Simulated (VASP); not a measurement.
# SrTl (P4/mmm) in VASP: a series of runs

The runs below take SrTl through single point, with PBEsol.

Everything below comes from runs of VASP 6.6.1. Logs are shortened: lines on timing, memory, paths and dates and some standing lists are left out, and cuts for length are marked.

## Step 1: The cell of the first run

Symmetry: P4/mmm, No. 123, tetragonal system. Conventional cell: a = 4.092 Å, b = 4.092 Å, c = 4.032 Å, α = 90.00°, β = 90.00°, γ = 90.00°. Within 4.6 Å of Sr (site symmetry 4/mmm) lie 8 Tl at 3.53 Å and 6 Sr at 4.03 to 4.09 Å. Within 4.6 Å of Tl (site symmetry 4/mmm) lie 8 Sr at 3.53 Å and 6 Tl at 4.03 to 4.09 Å.

## Step 2: Single point, PBEsol (strain +0.015 along x and y, +0.000 along z)

The input, INCAR:

```
PREC     = Accurate       # precision mode
ENCUT    = 520            # plane-wave cutoff, eV
EDIFF    = 1E-6           # SCF threshold, eV
ISMEAR   = 0              # smearing method
SIGMA    = 0.15           # smearing width, eV
LREAL    = F              # projectors in reciprocal space
LASPH    = T              # aspherical terms in the spheres
NELM     = 80             # most SCF steps
ALGO     = Fast           # electronic algorithm
ISIF     = 2              # what is computed and relaxed
LWAVE    = F              # write WAVECAR
LCHARG   = F              # write CHGCAR
GGA      = PS             # functional
NBANDS   = 18             # bands
```

The input, KPOINTS:

```
Automatic mesh
0
Gamma
  12 12 12
```

The input, POSCAR:

```
SrTl
1.0
    4.0924800000      0.0000000000      0.0000000000
    0.0000000000      4.0924800000      0.0000000000
    0.0000000000      0.0000000000      4.0320000000
Sr Tl
1 1
Direct
    0.0000000000      0.0000000000      0.0000000000
    0.5000000000      0.5000000000      0.5000000000
```

Potentials or basis: VASP PAW PBE potentials, release 64 (Sr_sv, Tl_d).

On the command line:

```bash
$ cat potpaw_PBE.64/Sr_sv/POTCAR potpaw_PBE.64/Tl_d/POTCAR > POTCAR
$ mpirun -np 1 vasp_std > vasp.out
```

OUTCAR:

```text
PREC = Accurate
   ENCUT = 520
   EDIFF = 1E-6
   ISMEAR = 0
   LREAL = F
   LASPH = T
   NELM = 80
   ISIF = 2
   GGA = PS

 ion  position               nearest neighbor table
   1  0.000  0.000  0.000-   2 3.53   2 3.53   2 3.53   2 3.53   2 3.53   2 3.53   2 3.53   2 3.53

   2  0.500  0.500  0.500-   1 3.53   1 3.53   1 3.53   1 3.53   1 3.53   1 3.53   1 3.53   1 3.53

  LATTYP: Found a simple tetragonal cell.
 ALAT       =     4.0924800000
 C/A-ratio  =     0.9852216749

  Lattice vectors:

 A1 = (   4.0924800000,   0.0000000000,   0.0000000000)
 A2 = (   0.0000000000,   4.0924800000,   0.0000000000)
 A3 = (   0.0000000000,   0.0000000000,   4.0320000000)

Analysis of symmetry for initial positions (statically):
=====================================================================
 Subroutine PRICEL returns:
 Original cell was already a primitive cell.

 Routine SETGRP: Setting up the symmetry group for a
 simple tetragonal supercell.

 Subroutine GETGRP returns: Found 16 space group operations
 (whereof 16 operations were pure point group operations)
 out of a pool of 16 trial point group operations.

The static configuration has the point symmetry D_4h.

Analysis of symmetry for dynamics (positions and initial velocities):
=====================================================================
 Subroutine PRICEL returns:
 Original cell was already a primitive cell.

 Routine SETGRP: Setting up the symmetry group for a
 simple tetragonal supercell.

 Subroutine GETGRP returns: Found 16 space group operations
 (whereof 16 operations were pure point group operations)
 out of a pool of 16 trial point group operations.

The dynamic configuration has the point symmetry D_4h.

 Subroutine INISYM returns: Found 16 space group operations
 (whereof 16 operations are pure point group operations),
 and found     1 'primitive' translations

----------------------------------------------------------------------------------------

                                     Primitive cell

  volume of cell :      67.5295

  direct lattice vectors                    reciprocal lattice vectors
     4.092480000  0.000000000  0.000000000     0.244350614  0.000000000  0.000000000
     0.000000000  4.092480000  0.000000000     0.000000000  0.244350614  0.000000000
     0.000000000  0.000000000  4.032000000     0.000000000  0.000000000  0.248015873

  length of vectors
     4.092480000  4.092480000  4.032000000     0.244350614  0.244350614  0.248015873

  position of ions in fractional coordinates (direct lattice)
     0.000000000  0.000000000  0.000000000
     0.500000000  0.500000000  0.500000000

  ion indices of the primitive-cell ions
   primitive index   ion index
                 1           1
                 2           2

----------------------------------------------------------------------------------------

 KPOINTS: Automatic mesh

Automatic generation of k-mesh.
 Grid dimensions read from file:
 generate k-points for:   12   12   12

 Generating k-lattice:

  Cartesian coordinates                     Fractional coordinates (reciprocal lattice)
     0.020362551  0.000000000  0.000000000     0.083333333  0.000000000  0.000000000
     0.000000000  0.020362551  0.000000000     0.000000000  0.083333333  0.000000000
     0.000000000  0.000000000  0.020667989     0.000000000  0.000000000  0.083333333

  Length of vectors
     0.020362551  0.020362551  0.020667989

  Shift w.r.t. Gamma in fractional coordinates (k-lattice)
     0.000000000  0.000000000  0.000000000

 Subroutine IBZKPT returns following result:
 ===========================================

 Found    196 irreducible k-points:

 Following reciprocal coordinates:
            Coordinates               Weight
  0.000000  0.000000  0.000000      1.000000
  0.083333  0.000000  0.000000      4.000000
  0.166667  0.000000  0.000000      4.000000
  0.250000  0.000000  0.000000      4.000000
  0.333333  0.000000  0.000000      4.000000
  0.416667  0.000000  0.000000      4.000000
[... 16 lines left out ...]
  0.333333  0.333333  0.000000      4.000000
  0.416667  0.333333  0.000000      8.000000
 [... further k-points ...]
   k-points           NKPTS =    196   k-points in BZ     NKDIM =    196   number of bands    NBANDS=     18
   number of dos      NEDOS =    301   number of ions     NIONS =      2
   total plane-waves  NPLWV =  27000
   dimension x,y,z NGX =    30 NGY =   30 NGZ =   30
   dimension x,y,z NGXF=    60 NGYF=   60 NGZF=   60
   ions per type =               1   1
   NGX,Y,Z   is equivalent  to a cutoff of  12.19, 12.19, 12.37 a.u.
   NGXF,Y,Z  is equivalent  to a cutoff of  24.37, 24.37, 24.74 a.u.
 SYSTEM =  unknown system
   PREC   = accura    normal or accurate (medium, high low for compatibility)
   ISTART =      0    job   : 0-new  1-cont  2-samecut
   ICHARG =      2    charge: 1-file 2-atom 10-const
   ISPIN  =      1    spin polarized calculation?
   LNONCOLLINEAR =      F non collinear calculations
   LSORBIT =      F    spin-orbit coupling
   LASPH  =      T    aspherical Exc in radial PAW
   ENCUT  =  520.0 eV  38.22 Ry    6.18 a.u.   7.61  7.61  7.50*2*pi/ulx,y,z
   NELM   =     80;   NELMIN=  2; NELMDL= -5     # of ELM steps
   EDIFF  = 0.1E-05   stopping-criterion for ELM
   LREAL  =      F    real-space projection
[... 7 lines left out ...]
   TEBEG  =    0.0;   TEEND  =   0.0 temperature during run
   PSTRESS=    0.0 pullay stress
   NELECT =      23.0000    total number of electrons
   NUPDOWN=      -1.0000    fix difference up-down
   EMIN   =  10.00;   EMAX   =-10.00  energy-range for DOS
   EFERMI =   0.00;   METHOD = LEGACY
   ISMEAR =     0;   SIGMA  =   0.15  broadening in eV -4-tet -1-fermi 0-gaus
   EFERMI_NEDOS =   21; number of points for ismear=-14 and -15
   IALGO  =     68    algorithm
   IMIX   =      4    mixing-type and parameters
     AMIX     =   0.40;   BMIX     =  1.00
     AMIX_MAG =   1.60;   BMIX_MAG =  1.00
  volume/ion in A,a.u.               =      33.76       227.86
  Fermi-wavevector in a.u.,A,eV,Ry     =   1.143281  2.160487 17.784051  1.307091
  Thomas-Fermi vector in A             =   2.279976
   LORBIT       =      0    0 simple, 1 ext, 2 COOP (PROOUT), +10 PAW based schemes
   GGA     = PS    functional components
   LHFCALC =     F    Hartree Fock is set to
   AEXX    =    0.0000 exact exchange contribution
   IVDW    =     0    specifies the selected vdW correction
   LEPSILON=     F    determine dielectric tensor
   LRPA    =     F    only Hartree local field effects (RPA)
 non-spin polarized calculation
 RMM-DIIS sequential band-by-band and
 Gauss-broadening in eV      SIGMA  =   0.15
  energy-cutoff  :      520.00
  volume of cell :       67.53
 maximum number of plane-waves:      1840
   NGX = 15   NGY = 15   NGZ = 15

 number of electron      22.9999996 magnetization

 Free energy of the ion-electron system (eV)
  ---------------------------------------------------
  ext. energy  EPLUGINS =         0.00000000
  ---------------------------------------------------
  free energy    TOTEN  =        -5.40718712 eV

  energy without entropy =       -5.38962153  energy(sigma->0) =       -5.39840432

 E-fermi :   4.1186     XC(G=0):  -9.3237

 val. band max:        4.1139421712   @ k =   0.3333   0.1667   0.2500
 cond. band min:       4.1230560050   @ k =   0.3333   0.0833   0.2500
 fundamental gap:      0.0091138338
 Fermi energy:         4.1185664722

 k-point     1 :       0.0000    0.0000    0.0000
  band No.  band energies     occupation
      1     -31.6656      2.00000
      2     -13.6370      2.00000
      3     -13.6370      2.00000
      4     -13.6282      2.00000
      5      -7.2768      2.00000
      6      -7.2682      2.00000
[... 10 lines left out ...]
     17       9.0989      0.00000
     18       9.1316      0.00000

 k-point     2 :       0.0833    0.0000    0.0000
  band No.  band energies     occupation
      1     -31.6650      2.00000
      2     -13.6508      2.00000
      3     -13.6362      2.00000
      4     -13.6275      2.00000
      5      -7.2747      2.00000
      6      -7.2599      2.00000
[... 10 lines left out ...]
     17       9.1489      0.00000
     18       9.2676      0.00000

 k-point     3 :       0.1667    0.0000    0.0000
  band No.  band energies     occupation
      1     -31.6633      2.00000
      2     -13.6883      2.00000
      3     -13.6341      2.00000
      4     -13.6253      2.00000
      5      -7.2713      2.00000
      6      -7.2348      2.00000
[... 10 lines left out ...]
     17       9.6549      0.00000
     18       9.7498      0.00000

 k-point     4 :       0.2500    0.0000    0.0000
  band No.  band energies     occupation
      1     -31.6609      2.00000
      2     -13.7388      2.00000
      3     -13.6312      2.00000
      4     -13.6224      2.00000
      5      -7.2674      2.00000
      6      -7.1999      2.00000
[... 10 lines left out ...]
     17      10.2194      0.00000
     18      10.3344      0.00000

 k-point     5 :       0.3333    0.0000    0.0000
  band No.  band energies     occupation
      1     -31.6586      2.00000
      2     -13.7885      2.00000
      3     -13.6283      2.00000
      4     -13.6195      2.00000
      5      -7.2636      2.00000
      6      -7.1826      2.00000
[... 10 lines left out ...]
     17      10.9200      0.00000
     18      11.0147      0.00000

 k-point     6 :       0.4167    0.0000    0.0000
  band No.  band energies     occupation
      1     -31.6569      2.00000
      2     -13.8243      2.00000
      3     -13.6262      2.00000
      4     -13.6174      2.00000
      5      -7.2608      2.00000
      6      -7.1861      2.00000
[... 307 lines left out ...]
 k-point    21 :       0.4167    0.2500    0.0000
  band No.  band energies     occupation
      1     -31.6525      2.00000
      2     -13.8046      2.00000
      3     -13.7132      2.00000
      4     -13.6068      2.00000
      5      -7.2295      2.00000
      6      -7.2260      2.00000
[... 10 lines left out ...]
     17       9.5077      0.00000
     18      10.5919      0.00000

 k-point    22 :       0.5000    0.2500    0.0000
  band No.  band energies     occupation
      1     -31.6519      2.00000
      2     -13.8166      2.00000
      3     -13.7115      2.00000
      4     -13.6057      2.00000
      5      -7.2329      2.00000
      6      -7.2251      2.00000
[... 10 lines left out ...]
     17       9.6866      0.00000
     18      10.3233      0.00000

 k-point    23 :       0.3333    0.3333    0.0000
  band No.  band energies     occupation
      1     -31.6519      2.00000
      2     -13.7682      2.00000
      3     -13.7568      2.00000
      4     -13.6051      2.00000
      5      -7.2376      2.00000
      6      -7.2206      2.00000
[... 10 lines left out ...]
     17       9.2894      0.00000
     18      10.6187      0.00000

 k-point    24 :       0.4167    0.3333    0.0000
  band No.  band energies     occupation
      1     -31.6503      2.00000
      2     -13.7948      2.00000
      3     -13.7559      2.00000
      4     -13.6015      2.00000
      5      -7.2502      2.00000
      6      -7.2162      2.00000
[... 10 lines left out ...]
     17       9.5998      0.00000
     18      10.2537      0.00000

 [... further k-points ...]

------------------------ aborting loop because EDIFF is reached ----------------------------------------

  FORCE on cell =-STRESS in cart. coord.  units (eV):
  Direction    XX          YY          ZZ          XY          YZ          ZX
  --------------------------------------------------------------------------------------
  -------------------------------------------------------------------------------------
  Total       -0.4884451     -0.4884451     -0.3963585      0.0000000     -0.0000000      0.0000000
  in kB      -11.5886446    -11.5886446     -9.4038377      0.0000000     -0.0000000      0.0000000
  external PRESSURE =     -10.8603756 kB  Pullay stress =       0.0000000 kB

 VOLUME and BASIS-vectors are now :
 -----------------------------------------------------------------------------
  energy-cutoff  :      520.00
  volume of cell :       67.53
      direct lattice vectors                 reciprocal lattice vectors
     4.092480000  0.000000000  0.000000000     0.244350614  0.000000000  0.000000000
     0.000000000  4.092480000  0.000000000     0.000000000  0.244350614  0.000000000
     0.000000000  0.000000000  4.032000000     0.000000000  0.000000000  0.248015873

 POSITION                                       TOTAL-FORCE (eV/Angst)
 -----------------------------------------------------------------------------------
      0.00000      0.00000      0.00000         0.000000      0.000000      0.000000
      2.04624      2.04624      2.01600         0.000000      0.000000      0.000000
 -----------------------------------------------------------------------------------
    total drift:                                0.000000      0.000000      0.000000

  FREE ENERGIE OF THE ION-ELECTRON SYSTEM (eV)
  ---------------------------------------------------
  free  energy   TOTEN  =        -5.4071871159 eV

  energy  without entropy=       -5.3896215331  energy(sigma->0) =       -5.39840432
```

Wall time 2.2 min (1 thread of Intel Xeon 6975P-C (Granite Rapids), shared host); peak memory 0.36 GiB.

Results:

* Free energy: -5.4072 eV
* Pressure: -1.1 GPa
* Band gap on the k mesh: zero (an odd number of electrons rules out a gap without spin polarisation)

Levels at points of the mesh, in eV from the Fermi level:
```
           k point  band 8  band 9  band 10  band 11  band 12  band 13  band 14  band 15
(0.00, 0.00, 0.00)  -11.28  -11.28    -7.80     1.22     1.24     2.73     2.73     2.96
(0.50, 0.00, 0.00)  -11.27  -11.25    -6.38    -2.95     1.53     1.60     1.73     5.01
(0.50, 0.50, 0.00)  -11.33  -11.17    -5.99    -0.85    -0.85     0.86     3.73     3.73
(0.00, 0.00, 0.50)  -11.28  -11.24    -6.31    -2.92     1.55     1.55     1.64     4.95
(0.50, 0.00, 0.50)  -11.31  -11.16    -5.91    -0.85    -0.78     0.93     3.59     3.65
(0.50, 0.50, 0.50)  -11.16  -11.16    -4.73    -1.39    -1.38    -1.38     4.20     4.20
```

Caveat: the cell differs from its parent crystal (strain +0.015 along x and y, +0.000 along z); the PAW data sets were made with another functional, which shifts forces and pressure a little; spin-orbit coupling is left out, which moves the levels of the heavy elements.

## Step 3: Single point, PBEsol (strain +0.030 along x and y, -0.015 along z)

The input, INCAR:

```
PREC = Accurate
ENCUT = 520
EDIFF = 1E-6
ISMEAR = 0
SIGMA = 0.15
LREAL = False
LASPH = True
NELM = 80
ALGO = Fast
ISIF = 2
LWAVE = False
LCHARG = True
GGA = PS
LELF = True
LVHAR = True
NBANDS = 18
```

KPOINTS is that of step 2.

The input, POSCAR:

```
SrTl
1.0
    4.1529600000      0.0000000000      0.0000000000
    0.0000000000      4.1529600000      0.0000000000
    0.0000000000      0.0000000000      3.9715200000
Sr Tl
1 1
Direct
    0.0000000000      0.0000000000      0.0000000000
    0.5000000000      0.5000000000      0.5000000000
```

Potentials or basis: VASP PAW PBE potentials, release 64 (Sr_sv, Tl_d).

On the command line:

```bash
$ cat potpaw_PBE.64/Sr_sv/POTCAR potpaw_PBE.64/Tl_d/POTCAR > POTCAR
$ mpirun -np 1 vasp_std > vasp.out
```

Wall time 95 s (1 thread of Intel Xeon 6975P-C (Granite Rapids), shared host); peak memory 0.37 GiB.

It converged, with:

| Property | Result |
| --- | --- |
| Free energy | -5.3959 eV |
| Pressure | -1.4 GPa |
| Band gap on the k mesh | zero (an odd number of electrons rules out a gap without spin polarisation) |

Stress tensor (GPa, compression positive):
```
-1.66  0.00  0.00
 0.00 -1.66  0.00
 0.00  0.00 -0.91
```

Levels at points of the mesh, in eV from the Fermi level:
| k point | band 9 | band 10 | band 11 | band 12 | band 13 | band 14 |
| --- | --- | --- | --- | --- | --- | --- |
| (0.00, 0.00, 0.00) | -11.26 | -7.75 | 1.22 | 1.24 | 2.55 | 2.55 |
| (0.50, 0.00, 0.00) | -11.24 | -6.41 | -2.93 | 1.39 | 1.58 | 1.99 |
| (0.50, 0.50, 0.00) | -11.16 | -6.05 | -0.89 | -0.89 | 0.75 | 3.86 |
| (0.00, 0.00, 0.50) | -11.21 | -6.19 | -2.84 | 1.46 | 1.46 | 1.70 |
| (0.50, 0.00, 0.50) | -11.14 | -5.83 | -0.87 | -0.69 | 0.98 | 3.43 |
| (0.50, 0.50, 0.50) | -11.13 | -4.73 | -1.36 | -1.33 | -1.33 | 4.14 |

Caveat: the cell differs from its parent crystal (strain +0.030 along x and y, -0.015 along z); the PAW data sets were made with another functional, which shifts forces and pressure a little; spin-orbit coupling is left out, which moves the levels of the heavy elements.

## Step 4: Single point, PBEsol (strain +0.030 along x and y, +0.000 along z)

The input, INCAR:

```
PREC = Accurate
ENCUT = 520
EDIFF = 1E-6
ISMEAR = 0
SIGMA = 0.15
LREAL = False
LASPH = True
NELM = 60
ALGO = Fast
ISIF = 2
LWAVE = False
LCHARG = False
GGA = PS
NBANDS = 18
```

KPOINTS is that of step 3.

Changes to POSCAR since step 3:

```diff
@@ -4,3 +4,3 @@
     0.0000000000      4.1529600000      0.0000000000
-    0.0000000000      0.0000000000      3.9715200000
+    0.0000000000      0.0000000000      4.0320000000
 Sr Tl
```

On the command line:

```bash
$ cat potpaw_PBE.64/Sr_sv/POTCAR potpaw_PBE.64/Tl_d/POTCAR > POTCAR
$ mpirun -np 1 vasp_std > vasp.out
```

Wall time 1.8 min (1 thread of Intel Xeon 6975P-C (Granite Rapids), shared host); peak memory 0.37 GiB.

The run converged. Its results:

```
Free energy            : -5.3884 eV
Pressure               : -1.8 GPa
Band gap on the k mesh : zero (an odd number of electrons rules out a gap without spin polarisation)
```

Stress tensor (GPa, compression positive):
```
-1.90  0.00  0.00
 0.00 -1.90  0.00
 0.00  0.00 -1.46
```

Levels at points of the mesh, in eV from the Fermi level:
```
           k point  band 7  band 8  band 9  band 10  band 11  band 12  band 13  band 14  band 15  band 16
(0.00, 0.00, 0.00)  -11.27  -11.26  -11.26    -7.70     1.23     1.25     2.58     2.58     3.04     3.86
(0.50, 0.00, 0.00)  -11.28  -11.25  -11.23    -6.37    -2.89     1.45     1.60     1.85     4.94     5.55
(0.50, 0.50, 0.00)  -11.30  -11.30  -11.15    -5.99    -0.86    -0.86     0.78     3.75     3.75     4.51
(0.00, 0.00, 0.50)  -11.29  -11.26  -11.21    -6.23    -2.83     1.50     1.50     1.68     4.82     5.74
(0.50, 0.00, 0.50)  -11.31  -11.28  -11.14    -5.85    -0.85    -0.74     0.93     3.47     3.59     4.20
(0.50, 0.50, 0.50)  -11.31  -11.15  -11.14    -4.76    -1.32    -1.30    -1.30     4.07     4.07     4.10
```

Caveat: the cell differs from its parent crystal (strain +0.030 along x and y, +0.000 along z); the PAW data sets were made with another functional, which shifts forces and pressure a little; spin-orbit coupling is left out, which moves the levels of the heavy elements.

## Step 5: Summary

| cell | gap on the mesh (eV) | pressure (GPa) |
| --- | --- | --- |
| a = 4.092, b = 4.092, c = 4.032 Å, 2 atoms | none | -1.1 |
| a = 4.153, b = 4.153, c = 3.972 Å, 2 atoms | none | -1.4 |
| a = 4.153, b = 4.153, c = 4.032 Å, 2 atoms | none | -1.8 |

Alike in all rows: task single point; level PBEsol; potentials or basis VASP PAW PBE potentials, release 64 (Sr_sv, Tl_d); no spin polarisation; k mesh 12 × 12 × 12; cutoff (eV) 520; smearing gaussian 0.15 eV.

Caveats: the PAW data sets were made with another functional, which shifts forces and pressure a little; spin-orbit coupling is left out, which moves the levels of the heavy elements.

Absolute energies hang on the potentials; compare differences alone.
